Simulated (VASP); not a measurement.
# CaIr2 (Fd-3m) in VASP: single point with r2SCAN

Aim: the single point of CaIr2 with r2SCAN.

All numbers are computed with VASP 6.6.1; they aren't measurements. Logs are shortened: lines on timing, memory, paths and dates and some standing lists are left out, and cuts for length are marked.

## Step 1: The cell of the first run

The structure is cubic, space group Fd-3m (No. 227). Conventional cell: a = 7.527 Å, b = 7.527 Å, c = 7.527 Å, α = 90.00°, β = 90.00°, γ = 90.00°. Within 4.1 Å of Ca (site symmetry -43m) lie 12 Ir at 3.12 Å and 4 Ca at 3.26 Å. Ir (site symmetry -3m) has 6 Ir at 2.66 Å and 6 Ca at 3.12 Å within 3.5 Å.

## Step 2: Single point, r2SCAN

Contents of POSCAR:

```
CaIr2
1.0
    0.0000000000      3.7635534876      3.7635534876
    3.7635534876      0.0000000000      3.7635534876
    3.7635534876      3.7635534876      0.0000000000
Ca Ir
2 4
Direct
    0.2500000000      0.2500000000      0.2500000000
    0.0000000000      0.0000000000      0.0000000000
    0.6250000000      0.6250000000      0.6250000000
    0.1250000000      0.6250000000      0.6250000000
    0.6250000000      0.1250000000      0.6250000000
    0.6250000000      0.6250000000      0.1250000000
```

Contents of INCAR.step1:

```
SYSTEM = CaIr2
ALGO = Normal ; EDIFF = 1E-5
ENCUT = 620 ; GGA = PE
GGA_COMPAT = .FALSE. ; ISMEAR = 0
LASPH = .TRUE. ; LCHARG = .FALSE.
LREAL = .FALSE. ; LWAVE = .TRUE.
NBANDS = 53 ; NELM = 120
PREC = Accurate ; SIGMA = 0.1
```

Contents of INCAR.step2:

```
SYSTEM = CaIr2
ALGO = Normal ; EDIFF = 1E-6
ENCUT = 620 ; GGA_COMPAT = .FALSE.
ISIF = 2 ; ISMEAR = 0
ISTART = 1 ; LASPH = .TRUE.
LCHARG = .FALSE. ; LMIXTAU = .TRUE.
LREAL = .FALSE. ; LWAVE = .FALSE.
METAGGA = R2SCAN ; NBANDS = 53
NELM = 120 ; PREC = Accurate
SIGMA = 0.1
```

Contents of KPOINTS:

```
k-points
0
G
  8 8 8
  0 0 0
```

Potentials or basis: VASP PAW PBE potentials, release 64 (Ca_sv, Ir_sv_GW).

Run with:

```sh
cat potpaw_PBE.64/Ca_sv/POTCAR potpaw_PBE.64/Ir_sv_GW/POTCAR > POTCAR
cp INCAR.step1 INCAR
mpirun -np 1 vasp_std > vasp.out
cp INCAR.step2 INCAR
mpirun -np 1 vasp_std > vasp.out
```

OUTCAR:

```text
SYSTEM = CaIr2
   EDIFF = 1E-6
   ENCUT = 620
   ISIF = 2
   ISMEAR = 0
   ISTART = 1
   LASPH = .TRUE.
   LREAL = .FALSE.
   METAGGA = R2SCAN
   NELM = 120
   PREC = Accurate

 ion  position               nearest neighbor table
   1  0.250  0.250  0.250-   4 3.12   5 3.12   6 3.12   3 3.12   4 3.12   5 3.12   3 3.12   4 3.12
                             6 3.12   3 3.12   5 3.12   6 3.12
   2  0.000  0.000  0.000-   3 3.12   5 3.12   6 3.12   3 3.12   4 3.12   6 3.12   3 3.12   4 3.12
                             5 3.12   4 3.12   5 3.12   6 3.12
   3  0.625  0.625  0.625-   4 2.66   5 2.66   6 2.66   6 2.66   5 2.66   4 2.66   2 3.12   1 3.12
                             2 3.12   1 3.12   2 3.12   1 3.12
   4  0.125  0.625  0.625-   3 2.66   6 2.66   5 2.66   3 2.66   5 2.66   6 2.66   1 3.12   2 3.12
                             1 3.12   2 3.12   1 3.12   2 3.12
   5  0.625  0.125  0.625-   3 2.66   6 2.66   3 2.66   4 2.66   6 2.66   4 2.66   1 3.12   1 3.12
                             2 3.12   1 3.12   2 3.12   2 3.12
   6  0.625  0.625  0.125-   3 2.66   3 2.66   4 2.66   5 2.66   5 2.66   4 2.66   1 3.12   2 3.12
                             2 3.12   1 3.12   2 3.12   1 3.12

  LATTYP: Found a face centered cubic cell.
 ALAT       =     7.5271069752

  Lattice vectors:

 A1 = (   0.0000000000,   3.7635534876,   3.7635534876)
 A2 = (   3.7635534876,   0.0000000000,   3.7635534876)
 A3 = (   3.7635534876,   3.7635534876,   0.0000000000)

Analysis of symmetry for initial positions (statically):
=====================================================================
 Subroutine PRICEL returns:
 Original cell was already a primitive cell.

 Routine SETGRP: Setting up the symmetry group for a
 face centered cubic supercell.

 Subroutine GETGRP returns: Found 48 space group operations
 (whereof 24 operations were pure point group operations)
 out of a pool of 48 trial point group operations.

The static configuration has the point symmetry T_d .
 The point group associated with its full space group is O_h .

Analysis of symmetry for dynamics (positions and initial velocities):
=====================================================================
 Subroutine PRICEL returns:
 Original cell was already a primitive cell.

 Routine SETGRP: Setting up the symmetry group for a
 face centered cubic supercell.

 Subroutine GETGRP returns: Found 48 space group operations
 (whereof 24 operations were pure point group operations)
 out of a pool of 48 trial point group operations.

The dynamic configuration has the point symmetry T_d .
 The point group associated with its full space group is O_h .

 Subroutine INISYM returns: Found 48 space group operations
 (whereof 24 operations are pure point group operations),
 and found     1 'primitive' translations

----------------------------------------------------------------------------------------

                                     Primitive cell

  volume of cell :     106.6165

  direct lattice vectors                    reciprocal lattice vectors
     0.000000000  3.763553488  3.763553488    -0.132853167  0.132853167  0.132853167
     3.763553488  0.000000000  3.763553488     0.132853167 -0.132853167  0.132853167
     3.763553488  3.763553488  0.000000000     0.132853167  0.132853167 -0.132853167

  length of vectors
     5.322468385  5.322468385  5.322468385     0.230108435  0.230108435  0.230108435

  position of ions in fractional coordinates (direct lattice)
     0.250000000  0.250000000  0.250000000
     0.000000000  0.000000000  0.000000000
     0.625000000  0.625000000  0.625000000
     0.125000000  0.625000000  0.625000000
     0.625000000  0.125000000  0.625000000
     0.625000000  0.625000000  0.125000000

  ion indices of the primitive-cell ions
   primitive index   ion index
                 1           1
                 2           2
                 3           3
                 4           4
                 5           5
                 6           6

----------------------------------------------------------------------------------------

 KPOINTS: k-points

Automatic generation of k-mesh.
 Grid dimensions read from file:
 generate k-points for:    8    8    8

 Generating k-lattice:

  Cartesian coordinates                     Fractional coordinates (reciprocal lattice)
    -0.016606646  0.016606646  0.016606646     0.125000000  0.000000000  0.000000000
     0.016606646 -0.016606646  0.016606646     0.000000000  0.125000000  0.000000000
     0.016606646  0.016606646 -0.016606646     0.000000000  0.000000000  0.125000000

  Length of vectors
     0.028763554  0.028763554  0.028763554

  Shift w.r.t. Gamma in fractional coordinates (k-lattice)
     0.000000000  0.000000000  0.000000000

 Subroutine IBZKPT returns following result:
 ===========================================

 Found     29 irreducible k-points:

 Following reciprocal coordinates:
            Coordinates               Weight
  0.000000  0.000000  0.000000      1.000000
  0.125000  0.000000  0.000000      8.000000
  0.250000  0.000000  0.000000      8.000000
  0.375000  0.000000  0.000000      8.000000
  0.500000  0.000000  0.000000      4.000000
  0.125000  0.125000  0.000000      6.000000
[... 16 lines left out ...]
  0.500000  0.250000  0.125000     48.000000
 -0.375000  0.250000  0.125000     24.000000
 [... further k-points ...]
   k-points           NKPTS =     29   k-points in BZ     NKDIM =     29   number of bands    NBANDS=     53
   number of dos      NEDOS =    301   number of ions     NIONS =      6
   total plane-waves  NPLWV = 110592
   dimension x,y,z NGX =    48 NGY =   48 NGZ =   48
   dimension x,y,z NGXF=    96 NGYF=   96 NGZF=   96
   ions per type =               2   4
   NGX,Y,Z   is equivalent  to a cutoff of  14.99, 14.99, 14.99 a.u.
   NGXF,Y,Z  is equivalent  to a cutoff of  29.99, 29.99, 29.99 a.u.
 SYSTEM =  CaIr2
   PREC   = accura    normal or accurate (medium, high low for compatibility)
   ISTART =      1    job   : 0-new  1-cont  2-samecut
   ICHARG =      0    charge: 1-file 2-atom 10-const
   ISPIN  =      1    spin polarized calculation?
   LNONCOLLINEAR =      F non collinear calculations
   LSORBIT =      F    spin-orbit coupling
   LASPH  =      T    aspherical Exc in radial PAW
   ENCUT  =  620.0 eV  45.57 Ry    6.75 a.u.  10.81 10.81 10.81*2*pi/ulx,y,z
   NELM   =    120;   NELMIN=  2; NELMDL=  0     # of ELM steps
   EDIFF  = 0.1E-05   stopping-criterion for ELM
   LREAL  =      F    real-space projection
   EDIFFG = 0.1E-04   stopping-criterion for IOM
   NSW    =      0    number of steps for IOM
   IBRION =     -1    ionic relax: 0-MD 1-quasi-New 2-CG
   NFREE  =      0    steps in history (QN), initial steepest desc. (CG)
   ISIF   =      2    stress and relaxation
   ISYM   =      2    0-nonsym 1-usesym 2-fastsym
   POTIM  = 0.5000    time-step for ionic-motion
   TEBEG  =    0.0;   TEEND  =   0.0 temperature during run
   PSTRESS=    0.0 pullay stress
   NELECT =      88.0000    total number of electrons
   NUPDOWN=      -1.0000    fix difference up-down
   EMIN   =  10.00;   EMAX   =-10.00  energy-range for DOS
   EFERMI =   0.00;   METHOD = LEGACY
   ISMEAR =     0;   SIGMA  =   0.10  broadening in eV -4-tet -1-fermi 0-gaus
   EFERMI_NEDOS =   21; number of points for ismear=-14 and -15
   IALGO  =     38    algorithm
   IMIX   =      4    mixing-type and parameters
     AMIX     =   0.40;   BMIX     =  1.00
     AMIX_MAG =   1.60;   BMIX_MAG =  1.00
  volume/ion in A,a.u.               =      17.77       119.91
  Fermi-wavevector in a.u.,A,eV,Ry     =   1.535657  2.901971 32.085847  2.358243
  Thomas-Fermi vector in A             =   2.642415
   LORBIT       =      0    0 simple, 1 ext, 2 COOP (PROOUT), +10 PAW based schemes
   METAGGA = R2SCAN    functional components
   LHFCALC =     F    Hartree Fock is set to
   AEXX    =    0.0000 exact exchange contribution
   IVDW    =     0    specifies the selected vdW correction
   LEPSILON=     F    determine dielectric tensor
   LRPA    =     F    only Hartree local field effects (RPA)
 non-spin polarized calculation
 Gauss-broadening in eV      SIGMA  =   0.10
  energy-cutoff  :      620.00
  volume of cell :      106.62
 maximum number of plane-waves:      3759
 NGX is ok and might be reduce to    48
   NGX = 21   NGY = 21   NGZ = 21

 number of electron      88.0000000 magnetization

 Free energy of the ion-electron system (eV)
  ---------------------------------------------------
  ext. energy  EPLUGINS =         0.00000000
  ---------------------------------------------------
  free energy    TOTEN  =      -228.79623005 eV

  energy without entropy =     -228.76948990  energy(sigma->0) =     -228.78285998

 E-fermi :   7.7667     XC(G=0): -13.1817

 val. band max:        7.7505206170   @ k =   0.5000   0.0000   0.0000
 cond. band min:       7.7771492440   @ k =  -0.3750   0.2500   0.1250
 fundamental gap:      0.0266286270
 Fermi energy:         7.7666904980

 k-point     1 :       0.0000    0.0000    0.0000
  band No.  band energies     occupation
      1     -86.0977      2.00000
      2     -86.0322      2.00000
      3     -86.0322      2.00000
      4     -86.0322      2.00000
      5     -43.1227      2.00000
      6     -42.5430      2.00000
[... 45 lines left out ...]
     52      12.3748      0.00000
     53      12.3748      0.00000

 k-point     2 :       0.1250    0.0000    0.0000
  band No.  band energies     occupation
      1     -86.0962      2.00000
      2     -86.0341      2.00000
      3     -86.0322      2.00000
      4     -86.0322      2.00000
      5     -43.1021      2.00000
      6     -42.5441      2.00000
[... 45 lines left out ...]
     52      12.2654      0.00000
     53      12.2654      0.00000

 k-point     3 :       0.2500    0.0000    0.0000
  band No.  band energies     occupation
      1     -86.0913      2.00000
      2     -86.0391      2.00000
      3     -86.0321      2.00000
      4     -86.0321      2.00000
      5     -43.0479      2.00000
      6     -42.5478      2.00000
[... 45 lines left out ...]
     52      12.0488      0.00000
     53      12.0488      0.00000
[... 1065 lines left out ...]
 k-point    23 :       0.5000    0.2500    0.1250
  band No.  band energies     occupation
      1     -86.0804      2.00000
      2     -86.0499      2.00000
      3     -86.0322      2.00000
      4     -86.0321      2.00000
      5     -42.9331      2.00000
      6     -42.6179      2.00000
[... 45 lines left out ...]
     52      11.9042      0.00000
     53      12.2087      0.00000

 k-point    24 :      -0.3750    0.2500    0.1250
  band No.  band energies     occupation
      1     -86.0769      2.00000
      2     -86.0535      2.00000
      3     -86.0321      2.00000
      4     -86.0321      2.00000
      5     -42.8990      2.00000
      6     -42.6372      2.00000
[... 45 lines left out ...]
     52      11.9815      0.00000
     53      12.7490      0.00000

 [... further k-points ...]
[... 5 lines left out ...]
  --------------------------------------------------------------------------------------
  -------------------------------------------------------------------------------------
  Total       -0.0876465     -0.0876465     -0.0876465      0.0000000      0.0000000      0.0000000
  in kB       -1.3171066     -1.3171066     -1.3171066      0.0000000      0.0000000      0.0000000
  external PRESSURE =      -1.3171066 kB  Pullay stress =       0.0000000 kB

 VOLUME and BASIS-vectors are now :
 -----------------------------------------------------------------------------
  energy-cutoff  :      620.00
  volume of cell :      106.62
      direct lattice vectors                 reciprocal lattice vectors
     0.000000000  3.763553488  3.763553488    -0.132853167  0.132853167  0.132853167
     3.763553488  0.000000000  3.763553488     0.132853167 -0.132853167  0.132853167
     3.763553488  3.763553488  0.000000000     0.132853167  0.132853167 -0.132853167

 POSITION                                       TOTAL-FORCE (eV/Angst)
 -----------------------------------------------------------------------------------
      1.88178      1.88178      1.88178        -0.000000     -0.000000     -0.000000
      0.00000      0.00000      0.00000         0.000000      0.000000      0.000000
      4.70444      4.70444      4.70444         0.000000      0.000000      0.000000
      4.70444      2.82267      2.82267         0.000000      0.000000      0.000000
      2.82267      4.70444      2.82267        -0.000000     -0.000000     -0.000000
      2.82267      2.82267      4.70444         0.000000     -0.000000      0.000000
 -----------------------------------------------------------------------------------
    total drift:                                0.000000      0.000000     -0.000000

  FREE ENERGIE OF THE ION-ELECTRON SYSTEM (eV)
  ---------------------------------------------------
  free  energy   TOTEN  =      -228.7962300510 eV

  energy  without entropy=     -228.7694899007  energy(sigma->0) =     -228.78285998
```

It took 12 min on 1 thread of Intel Xeon Platinum 8375C at 2.90GHz (Ice Lake), shared host; peak memory 0.47 GiB.

What came out:

```
Free energy            : -228.7962 eV
Pressure               : -0.1 GPa
Band gap on the k mesh : zero (bands 44 and 45 overlap by 1.29 eV)
```

Levels at points of the mesh, in eV from the Fermi level:
```
           k point  band 40  band 41  band 42  band 43  band 44  band 45  band 46  band 47  band 48  band 49
(0.00, 0.00, 0.00)    -0.34    -0.20    -0.20     1.09     1.09     1.09     1.25     1.25     1.45     2.64
(0.50, 0.00, 0.00)    -2.26    -0.49    -0.49    -0.45    -0.02    -0.02     1.96     2.59     2.59     2.64
(0.50, 0.50, 0.00)    -2.33    -1.96    -1.96    -0.37    -0.37    -0.18    -0.18     1.91     1.91     4.21
```

Caveat: the PAW data sets were made with another functional, which shifts forces and pressure a little; spin-orbit coupling is left out, which moves the levels of the heavy elements.

The gap in the log of VASP goes by the Fermi energy; the results here count the filled bands.